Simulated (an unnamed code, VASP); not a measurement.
# H7C5SNO5 (P2_1/c): VASP beside the unnamed code

One calculation is typed for both programs; each brings its own data sets. How far apart do they land? Of the first pair: The structure shown is the start of the unnamed-code relaxation below; VASP solves that cell, so the two are compared at the walk's first step.

Calculated with the unnamed code; plane waves, with VASP 6.6.1 beside it; PBE with D3(BJ).

### Step 1. Starting point

The cell holds 152 atoms: 56 H, 40 C, 8 S, 8 N and 40 O. Its edges and angles: a = 10.086 Å, b = 10.386 Å, c = 13.043 Å, α = 90.0°, β = 97.2°, γ = 90.1°. It derives from H7C5SNO5 (P2_1/c), repeated 1×1×2. As first built, before any earlier steps moved the atoms or strained the cell (in the runner's words): H7C5SNO5, space group P2_1/c, measured structure (Crystallography Open Database), 1 x 1 x 2 conventional cells; every coordinate displaced by a Gaussian of 0.03 A; bonds to H set to neutron lengths (C-H 1.089, N-H 1.015, O-H 0.983, B-H 1.19 A) where the measured ones are shorter.

### Step 2. The unnamed code: relaxation, PBE with D3(BJ)

The unnamed code runs on its default PAW (the set named soft_2) files.

The two programs are compared at the cell with which this relaxation starts, whose forces are those of its first step.

Contents of input.yaml:

```yaml
crystal:
  lattice:
    - [10.0862, -0.00704, -0.05198]
    - [-0.00721, 10.3861, -0.00387]
    - [-1.56233, -0.00387, 12.94867]
  atoms:
    - { symbol: H, position: [0.9189, 0.39829, 0.1764] }
    - { symbol: H, position: [0.08172, 0.89681, 0.07327] }
    - { symbol: H, position: [0.08236, 0.60221, 0.32361] }
    - { symbol: H, position: [0.91947, 0.10356, 0.42588] }
    - { symbol: H, position: [0.13261, 0.34887, 0.44732] }
    - { symbol: H, position: [0.86879, 0.84905, 0.30262] }
    - { symbol: H, position: [0.86863, 0.65125, 0.05223] }
    - { symbol: H, position: [0.13343, 0.15125, 0.19748] }
    - { symbol: H, position: [0.39599, 0.26932, 0.14708] }
    - { symbol: H, position: [0.60475, 0.76961, 0.10371] }
    - { symbol: H, position: [0.60539, 0.73088, 0.35286] }
    - { symbol: H, position: [0.39641, 0.23057, 0.39688] }
    - { symbol: H, position: [0.74408, 0.53549, 0.17099] }
    - { symbol: H, position: [0.25631, 0.03439, 0.07861] }
    - { symbol: H, position: [0.25701, 0.46494, 0.32886] }
    - { symbol: H, position: [0.74493, 0.96589, 0.42042] }
    - { symbol: H, position: [0.51875, 0.45234, 0.15425] }
    - { symbol: H, position: [0.48173, 0.95219, 0.09575] }
    - { symbol: H, position: [0.48244, 0.54788, 0.34559] }
    - { symbol: H, position: [0.51953, 0.048, 0.40381] }
    - { symbol: H, position: [0.68169, 0.08155, 0.16036] }
    - { symbol: H, position: [0.31919, 0.58079, 0.09042] }
    - { symbol: H, position: [0.31986, 0.91879, 0.33975] }
    - { symbol: H, position: [0.68186, 0.41948, 0.40976] }
    - { symbol: H, position: [0.9007, 0.18061, 0.17322] }
    - { symbol: H, position: [0.10011, 0.6789, 0.07694] }
    - { symbol: H, position: [0.10078, 0.82, 0.32688] }
    - { symbol: H, position: [0.90097, 0.32151, 0.42274] }
    - { symbol: C, position: [0.72372, 0.43655, 0.16709] }
    - { symbol: C, position: [0.27681, 0.93557, 0.0828] }
    - { symbol: C, position: [0.27749, 0.56385, 0.33284] }
    - { symbol: C, position: [0.72443, 0.06472, 0.41647] }
    - { symbol: C, position: [0.60038, 0.38923, 0.1588] }
    - { symbol: C, position: [0.40021, 0.88873, 0.09132] }
    - { symbol: C, position: [0.40088, 0.61106, 0.34112] }
    - { symbol: C, position: [0.60101, 0.1115, 0.40825] }
    - { symbol: C, position: [0.58244, 0.25911, 0.15655] }
    - { symbol: C, position: [0.41829, 0.75869, 0.09395] }
    - { symbol: C, position: [0.41894, 0.74117, 0.34346] }
    - { symbol: C, position: [0.58287, 0.24153, 0.40599] }
    - { symbol: C, position: [0.69228, 0.18207, 0.16249] }
    - { symbol: C, position: [0.30851, 0.68125, 0.08809] }
    - { symbol: C, position: [0.30916, 0.8183, 0.33761] }
    - { symbol: C, position: [0.6926, 0.31903, 0.41182] }
    - { symbol: C, position: [0.81277, 0.23507, 0.17006] }
    - { symbol: C, position: [0.18794, 0.73378, 0.08022] }
    - { symbol: C, position: [0.18861, 0.76542, 0.33002] }
    - { symbol: C, position: [0.81319, 0.26658, 0.41941] }
    - { symbol: S, position: [0.15417, 0.36718, 0.11055] }
    - { symbol: S, position: [0.84681, 0.86734, 0.13983] }
    - { symbol: S, position: [0.84713, 0.6329, 0.38929] }
    - { symbol: S, position: [0.15481, 0.13286, 0.36028] }
    - { symbol: "N", position: [0.82662, 0.36016, 0.17242] }
    - { symbol: "N", position: [0.17398, 0.85881, 0.07752] }
    - { symbol: "N", position: [0.17467, 0.64034, 0.32758] }
    - { symbol: "N", position: [0.82722, 0.14153, 0.42183] }
    - { symbol: O, position: [0.29198, 0.37406, 0.15228] }
    - { symbol: O, position: [0.70877, 0.87486, 0.0989] }
    - { symbol: O, position: [0.70935, 0.62606, 0.3475] }
    - { symbol: O, position: [0.29238, 0.12576, 0.40257] }
    - { symbol: O, position: [0.14429, 0.41766, 0.99978] }
    - { symbol: O, position: [0.85838, 0.91823, 0.25059] }
    - { symbol: O, position: [0.85703, 0.58209, 0.49999] }
    - { symbol: O, position: [0.14562, 0.08217, 0.24956] }
    - { symbol: O, position: [0.07569, 0.45244, 0.16211] }
    - { symbol: O, position: [0.92547, 0.95194, 0.08769] }
    - { symbol: O, position: [0.92573, 0.5478, 0.33769] }
    - { symbol: O, position: [0.07548, 0.04797, 0.41157] }
    - { symbol: O, position: [0.10538, 0.23754, 0.10341] }
    - { symbol: O, position: [0.89442, 0.73747, 0.14678] }
    - { symbol: O, position: [0.89588, 0.76253, 0.39668] }
    - { symbol: O, position: [0.10667, 0.26256, 0.3529] }
    - { symbol: O, position: [0.46746, 0.20509, 0.14906] }
    - { symbol: O, position: [0.53333, 0.70511, 0.10163] }
    - { symbol: O, position: [0.53393, 0.79512, 0.35092] }
    - { symbol: O, position: [0.46783, 0.29507, 0.39864] }
    - { symbol: H, position: [0.91826, 0.39759, 0.6767] }
    - { symbol: H, position: [0.08122, 0.89697, 0.57393] }
    - { symbol: H, position: [0.08236, 0.6016, 0.82311] }
    - { symbol: H, position: [0.91889, 0.10281, 0.92641] }
    - { symbol: H, position: [0.13327, 0.34844, 0.94766] }
    - { symbol: H, position: [0.86722, 0.8486, 0.802] }
    - { symbol: H, position: [0.86726, 0.65127, 0.55215] }
    - { symbol: H, position: [0.13193, 0.15115, 0.69719] }
    - { symbol: H, position: [0.39512, 0.26932, 0.64655] }
    - { symbol: H, position: [0.60408, 0.76946, 0.60262] }
    - { symbol: H, position: [0.6053, 0.73064, 0.85356] }
    - { symbol: H, position: [0.39596, 0.23043, 0.89642] }
    - { symbol: H, position: [0.74372, 0.53497, 0.6711] }
    - { symbol: H, position: [0.25595, 0.03449, 0.57902] }
    - { symbol: H, position: [0.25713, 0.46448, 0.82857] }
    - { symbol: H, position: [0.74417, 0.96536, 0.92101] }
    - { symbol: H, position: [0.51821, 0.45221, 0.65412] }
    - { symbol: H, position: [0.48124, 0.9521, 0.59553] }
    - { symbol: H, position: [0.48251, 0.54761, 0.84573] }
    - { symbol: H, position: [0.51885, 0.04773, 0.90412] }
    - { symbol: H, position: [0.68054, 0.08118, 0.66028] }
    - { symbol: H, position: [0.31847, 0.58082, 0.5903] }
    - { symbol: H, position: [0.31956, 0.91839, 0.84] }
    - { symbol: H, position: [0.6817, 0.41903, 0.90953] }
    - { symbol: H, position: [0.89972, 0.17981, 0.67346] }
    - { symbol: H, position: [0.09948, 0.67913, 0.57741] }
    - { symbol: H, position: [0.10052, 0.81932, 0.82676] }
    - { symbol: H, position: [0.90067, 0.32069, 0.92282] }
    - { symbol: C, position: [0.72316, 0.43608, 0.66717] }
    - { symbol: C, position: [0.27634, 0.93565, 0.58312] }
    - { symbol: C, position: [0.27753, 0.5634, 0.83267] }
    - { symbol: C, position: [0.72376, 0.0642, 0.91687] }
    - { symbol: C, position: [0.59973, 0.38896, 0.65873] }
    - { symbol: C, position: [0.39969, 0.88871, 0.59128] }
    - { symbol: C, position: [0.40089, 0.61072, 0.84116] }
    - { symbol: C, position: [0.6004, 0.11114, 0.90851] }
    - { symbol: C, position: [0.58158, 0.25887, 0.65637] }
    - { symbol: C, position: [0.41768, 0.75866, 0.59376] }
    - { symbol: C, position: [0.41882, 0.74083, 0.84362] }
    - { symbol: C, position: [0.58243, 0.24119, 0.90601] }
    - { symbol: C, position: [0.69131, 0.18166, 0.66241] }
    - { symbol: C, position: [0.30786, 0.68129, 0.5881] }
    - { symbol: C, position: [0.30896, 0.81788, 0.83771] }
    - { symbol: C, position: [0.69227, 0.31855, 0.91178] }
    - { symbol: C, position: [0.81191, 0.23446, 0.67018] }
    - { symbol: C, position: [0.18735, 0.73391, 0.58056] }
    - { symbol: C, position: [0.18846, 0.76488, 0.82993] }
    - { symbol: C, position: [0.81279, 0.26592, 0.91954] }
    - { symbol: S, position: [0.15318, 0.36725, 0.61016] }
    - { symbol: S, position: [0.8456, 0.8672, 0.63919] }
    - { symbol: S, position: [0.84758, 0.63262, 0.88939] }
    - { symbol: S, position: [0.15376, 0.13251, 0.86001] }
    - { symbol: "N", position: [0.82594, 0.35953, 0.67259] }
    - { symbol: "N", position: [0.17347, 0.85896, 0.57797] }
    - { symbol: "N", position: [0.17463, 0.63979, 0.82732] }
    - { symbol: "N", position: [0.82666, 0.14087, 0.92219] }
    - { symbol: O, position: [0.29124, 0.37437, 0.65117] }
    - { symbol: O, position: [0.70816, 0.87426, 0.59653] }
    - { symbol: O, position: [0.7093, 0.62552, 0.84901] }
    - { symbol: O, position: [0.29176, 0.12527, 0.90107] }
    - { symbol: O, position: [0.14193, 0.41808, 0.49945] }
    - { symbol: O, position: [0.85416, 0.91766, 0.74998] }
    - { symbol: O, position: [0.85982, 0.58194, 0.0002] }
    - { symbol: O, position: [0.14251, 0.08192, 0.74919] }
    - { symbol: O, position: [0.07496, 0.45215, 0.66227] }
    - { symbol: O, position: [0.92514, 0.95227, 0.58824] }
    - { symbol: O, position: [0.92532, 0.54753, 0.83704] }
    - { symbol: O, position: [0.0752, 0.04756, 0.91192] }
    - { symbol: O, position: [0.10475, 0.2375, 0.60311] }
    - { symbol: O, position: [0.8938, 0.73752, 0.64659] }
    - { symbol: O, position: [0.89605, 0.76236, 0.89611] }
    - { symbol: O, position: [0.10576, 0.26229, 0.85323] }
    - { symbol: O, position: [0.46653, 0.205, 0.64877] }
    - { symbol: O, position: [0.53267, 0.70501, 0.6011] }
    - { symbol: O, position: [0.5338, 0.79486, 0.85136] }
    - { symbol: O, position: [0.46743, 0.29486, 0.89848] }
kpoints:
  mp_grid: { grid: [1, 1, 1] }
hamiltonian:
  xc: pbe
  dispersion: d3bj
scf:
  occupations: { method: fixed }
output:
  forces: true
  eigenvalues: true
  stress: true
relax:
  f_tol: 0.05
  max_steps: 70
```

Started as:

```bash
$ dft run input.yaml --threads 4 --pin off --max-ram 8192MiB --backend cpu --events-out ev --progress --plain --runs-dir out
```

Numbers of over 12 decimals in the logs are rounded to 6 here.

Output:

```text
Warning: output.stress: scf.convergence.dr2_threshold = 1e-7 eV (the SCF's general default) is looser than the 1.08e-8 eV advised for a printed stress (1e-10 eV for each atom of the cell: 152, of which 108 are counted). What an SCF threshold leaves in a stress goes as its square root, and in the free energy as the threshold itself, and one threshold admits the most on a small cell: [figures from the program's tests c [...]
Engine: dft, x86_64-unknown-linux-gnu
Pseudopotentials: kind: paw
Pseudopotential: H, paw, valence charge 1, recommended cutoff 420 eV (normal), H.paw
Pseudopotential: C, paw, valence charge 4, recommended cutoff 420 eV (normal), C.paw
Pseudopotential: S, paw, valence charge 6, recommended cutoff 420 eV (normal), S.paw
Pseudopotential: N, paw, valence charge 5, recommended cutoff 420 eV (normal), N.paw
Pseudopotential: O, paw, valence charge 6, recommended cutoff 420 eV (normal), O.paw
Functional definition: PBE
  parameter kappa = 0.804
  parameter beta = 0.066725
  exchange = pbe_x(kappa = kappa, mu = beta*pi^2/3)
  correlation = pbe_c(beta = beta)
Crystal: 152 atoms, lattice volume = 1355.610 Å³
Basis set: ecut = 420 eV, 26491 PW (Γ), exchange–correlation on 144×144×180 points (8 copies of the dense FFT grid, shifted against one another)
Bands: 424, of which v1, the nominal top of the filled ones, is band 272 counted from 1 (271 counted from 0)
Symmetry: 1 space group operations
Space group: P1 (ITA 1), of the structure as read, at distance tolerance 1.1e-4 Å
k-points: 1
Non-local potential: H, projectors of the file, l = 0: 2, l = 1: 1
Non-local potential: C, projectors of the file, l = 0: 2, l = 1: 2, l = 2: 1
Non-local potential: S, projectors of the file, l = 0: 2, l = 1: 2, l = 2: 2
Non-local potential: N, projectors of the file, l = 0: 2, l = 1: 2, l = 2: 1
Non-local potential: O, projectors of the file, l = 0: 2, l = 1: 2, l = 2: 1
PAW form: soft (Blöchl's): semilocal exchange-correlation on the pseudo side does not see the compensation charge
PAW one-centre angular grid: H, 110 points (default); XC on 64 Gauss nodes
PAW one-centre angular grid: C, 110 points (default); XC on 64 Gauss nodes
PAW one-centre angular grid: S, 110 points (default); XC on 64 Gauss nodes
PAW one-centre angular grid: N, 110 points (default); XC on 64 Gauss nodes
PAW one-centre angular grid: O, 110 points (default); XC on 64 Gauss nodes
Initial density: superposition of atomic densities (neutral atoms: chi_scale 0, normalization atom), corrected by the library's trained network
Initial wavefunctions: pseudopotential atomic-orbital guess
Functional: x = pbe(κ = 0.804, μ = 0.219515), c = pbe(β = 0.066725)
SCF iter   1: F=—  HF=-43906.053523 eV  |F-HF|=—  |Δ(HF+E_count)|=         —  Δρ=4.78e-3  dr2=2.62e-1  ethr=1.77e-3  ⟨swp⟩=4.0  Hψ=1619  notcnv=0  defer=150
preconditioner: auto → Resta (q_TF=auto, 2.343 Å⁻¹)  ε∞=2.7  [insulator: Δε(μ)=4.257 eV  Ē_g=17.852 eV  n_scr=296 (ndim 8)  ℏωp=23.5 eV  f_vac=0.118  ε∞_Penn≈2.7]
SCF iter   2: F=—  HF=-43905.917255 eV  |F-HF|=—  |Δ(HF+E_count)|=   1.36e-1  Δρ=2.21e-3  dr2=3.87e-2  ethr=4.81e-5  ⟨swp⟩=2.0  Hψ=651  notcnv=0  defer=150
SCF iter   3: F=—  HF=-43905.946055 eV  |F-HF|=—  |Δ(HF+E_count)|=   2.88e-2  Δρ=9.78e-4  dr2=9.66e-3  ethr=7.11e-6  ⟨swp⟩=2.0  Hψ=480  notcnv=0  defer=150
SCF iter   4: F=—  HF=-43905.951950 eV  |F-HF|=—  |Δ(HF+E_count)|=   5.89e-3  Δρ=2.35e-4  dr2=6.93e-4  ethr=1.78e-6  ⟨swp⟩=2.0  Hψ=544  notcnv=0  defer=150
SCF iter   5: F=—  HF=-43905.952127 eV  |F-HF|=—  |Δ(HF+E_count)|=   1.77e-4  Δρ=8.88e-5  dr2=1.02e-4  ethr=1.27e-7  ⟨swp⟩=2.0  Hψ=542  notcnv=0  defer=150
SCF iter   6: F=-43905.952191 eV  HF=-43905.952194 eV  |F-HF|=3.29e-6  |Δ(HF+E_count)|=   6.75e-5  Δρ=4.09e-5  dr2=1.78e-5  ethr=1.15e-8  ⟨swp⟩=18.0  Hψ=3092  notcnv=0
SCF 1 converged in 6 iterations: F = -43905.952191 eV  dr2 = 1.78e-5
[...]
- { symbol: C, position: [0.806055, 0.223411, 0.186642] }
    - { symbol: C, position: [0.194431, 0.722496, 0.062916] }
    - { symbol: C, position: [0.194831, 0.776689, 0.313073] }
    - { symbol: C, position: [0.806446, 0.277544, 0.437014] }
    - { symbol: S, position: [0.141718, 0.367226, 0.108558] }
    - { symbol: S, position: [0.859091, 0.867310, 0.141426] }
    - { symbol: S, position: [0.859164, 0.632692, 0.391223] }
    - { symbol: S, position: [0.141942, 0.132804, 0.358592] }
    - { symbol: N, position: [0.817078, 0.352957, 0.184542] }
    - { symbol: N, position: [0.183493, 0.852035, 0.064888] }
    - { symbol: N, position: [0.183766, 0.647147, 0.315175] }
    - { symbol: N, position: [0.817380, 0.148007, 0.434975] }
    - { symbol: O, position: [0.279747, 0.364257, 0.162194] }
    - { symbol: O, position: [0.721150, 0.864188, 0.087586] }
    - { symbol: O, position: [0.721129, 0.635715, 0.337604] }
    - { symbol: O, position: [0.279723, 0.135930, 0.412727] }
    - { symbol: O, position: [0.151139, 0.419795, 0.996110] }
    - { symbol: O, position: [0.849418, 0.919853, 0.253866] }
    - { symbol: O, position: [0.849820, 0.579970, 0.503634] }
    - { symbol: O, position: [0.152191, 0.080378, 0.246185] }
    - { symbol: O, position: [0.060749, 0.460520, 0.156863] }
    - { symbol: O, position: [0.940467, 0.960578, 0.093321] }
    - { symbol: O, position: [0.940137, 0.539471, 0.342847] }
    - { symbol: O, position: [0.060387, 0.039509, 0.406495] }
    - { symbol: O, position: [0.082442, 0.236666, 0.095726] }
    - { symbol: O, position: [0.918064, 0.736807, 0.154241] }
    - { symbol: O, position: [0.918439, 0.763244, 0.404148] }
    - { symbol: O, position: [0.082936, 0.263285, 0.345655] }
    - { symbol: O, position: [0.449861, 0.184403, 0.161957] }
    - { symbol: O, position: [0.550630, 0.684225, 0.087841] }
    - { symbol: O, position: [0.551043, 0.815584, 0.337803] }
    - { symbol: O, position: [0.450250, 0.315811, 0.412110] }
    - { symbol: H, position: [0.911192, 0.394802, 0.688049] }
    - { symbol: H, position: [0.089358, 0.894089, 0.561738] }
    - { symbol: H, position: [0.089534, 0.605057, 0.811788] }
    - { symbol: H, position: [0.911279, 0.105836, 0.938225] }
    - { symbol: H, position: [0.123619, 0.353071, 0.939674] }
    - { symbol: H, position: [0.876890, 0.853010, 0.810124] }
    - { symbol: H, position: [0.877020, 0.646745, 0.560097] }
    - { symbol: H, position: [0.123648, 0.146931, 0.689542] }
    - { symbol: H, position: [0.375540, 0.251452, 0.657496] }
    - { symbol: H, position: [0.624700, 0.751258, 0.591803] }
    - { symbol: H, position: [0.625128, 0.748610, 0.842350] }
    - { symbol: H, position: [0.375943, 0.248791, 0.907836] }
    - { symbol: H, position: [0.726982, 0.532315, 0.674067] }
    - { symbol: H, position: [0.273837, 0.031733, 0.575495] }
    - { symbol: H, position: [0.273824, 0.467614, 0.825829] }
    - { symbol: H, position: [0.726792, 0.968232, 0.924406] }
    - { symbol: H, position: [0.496233, 0.441642, 0.658184] }
    - { symbol: H, position: [0.504363, 0.941303, 0.591242] }
    - { symbol: H, position: [0.504521, 0.558379, 0.841699] }
    - { symbol: H, position: [0.496269, 0.058700, 0.908570] }
    - { symbol: H, position: [0.673606, 0.062188, 0.681951] }
    - { symbol: H, position: [0.326271, 0.561653, 0.567748] }
    - { symbol: H, position: [0.326978, 0.937764, 0.817825] }
    - { symbol: H, position: [0.674425, 0.438334, 0.932010] }
    - { symbol: H, position: [0.897819, 0.168521, 0.693269] }
    - { symbol: H, position: [0.102277, 0.667746, 0.556502] }
    - { symbol: H, position: [0.102812, 0.831306, 0.806481] }
    - { symbol: H, position: [0.898398, 0.332188, 0.943380] }
    - { symbol: C, position: [0.708740, 0.429578, 0.674236] }
    - { symbol: C, position: [0.291838, 0.929024, 0.575250] }
    - { symbol: C, position: [0.292010, 0.570353, 0.825608] }
    - { symbol: C, position: [0.708797, 0.070944, 0.924614] }
    - { symbol: C, position: [0.582203, 0.378188, 0.666169] }
    - { symbol: C, position: [0.418272, 0.877755, 0.583256] }
    - { symbol: C, position: [0.418523, 0.621796, 0.833666] }
    - { symbol: C, position: [0.582369, 0.122234, 0.916566] }
    - { symbol: C, position: [0.567158, 0.243261, 0.668724] }
    - { symbol: C, position: [0.433067, 0.742842, 0.580728] }
    - { symbol: C, position: [0.433509, 0.756726, 0.831078] }
    - { symbol: C, position: [0.567594, 0.257152, 0.919064] }
    - { symbol: C, position: [0.682481, 0.166107, 0.679138] }
    - { symbol: C, position: [0.317585, 0.665580, 0.570398] }
    - { symbol: C, position: [0.318153, 0.833837, 0.820632] }
    - { symbol: C, position: [0.683086, 0.334402, 0.929394] }
    - { symbol: C, position: [0.805859, 0.223297, 0.686641] }
    - { symbol: C, position: [0.194319, 0.722643, 0.562964] }
    - { symbol: C, position: [0.194806, 0.776590, 0.813132] }
    - { symbol: C, position: [0.806343, 0.277312, 0.936882] }
    - { symbol: S, position: [0.141442, 0.367476, 0.608459] }
    - { symbol: S, position: [0.858690, 0.867076, 0.641289] }
    - { symbol: S, position: [0.859351, 0.632543, 0.891410] }
    - { symbol: S, position: [0.141695, 0.132762, 0.858370] }
    - { symbol: N, position: [0.816967, 0.352837, 0.684603] }
    - { symbol: N, position: [0.183453, 0.852186, 0.564981] }
    - { symbol: N, position: [0.183750, 0.647046, 0.815208] }
    - { symbol: N, position: [0.817192, 0.147767, 0.934906] }
    - { symbol: O, position: [0.279591, 0.364474, 0.661869] }
    - { symbol: O, position: [0.721127, 0.863980, 0.586746] }
    - { symbol: O, position: [0.721136, 0.635534, 0.838135] }
    - { symbol: O, position: [0.279480, 0.135938, 0.912497] }
[...]
- { symbol: O, position: [0.082203, 0.236900, 0.595654] }
    - { symbol: O, position: [0.917769, 0.736617, 0.654178] }
    - { symbol: O, position: [0.918622, 0.763120, 0.904107] }
    - { symbol: O, position: [0.082596, 0.263224, 0.845603] }
    - { symbol: O, position: [0.449635, 0.184507, 0.661920] }
    - { symbol: O, position: [0.550490, 0.684212, 0.587658] }
    - { symbol: O, position: [0.551015, 0.815521, 0.837888] }
    - { symbol: O, position: [0.450177, 0.315800, 0.912153] }
```

Elapsed: 75 s, on 4 threads of Intel Xeon Platinum 8488C (Sapphire Rapids), shared host; peak memory 2 GiB.

In the SCF lines HF is the Harris–Foulkes energy and dr2 the Hartree energy of the density residual, in eV; the loop may stop once dr2 is under the threshold and the program's other checks hold. Hψ counts applications of the Hamiltonian.

[end of part 1 of 2]

[Lines on the potential files, build, host, timing and source positions are cut from VASP's logs without a mark.]

[Logs are printed without paths, hosts, clocks, repeated set-up lines and the standing remarks that a program may print on its own settings, such as how far it seeks lower states.]

[Hosts, paths, dates, database ids (printed as entryN), source tags and the programs' standing remarks are cut or masked in the printed files.]

[VASP runs that did not converge can be left out without a line of their own.]
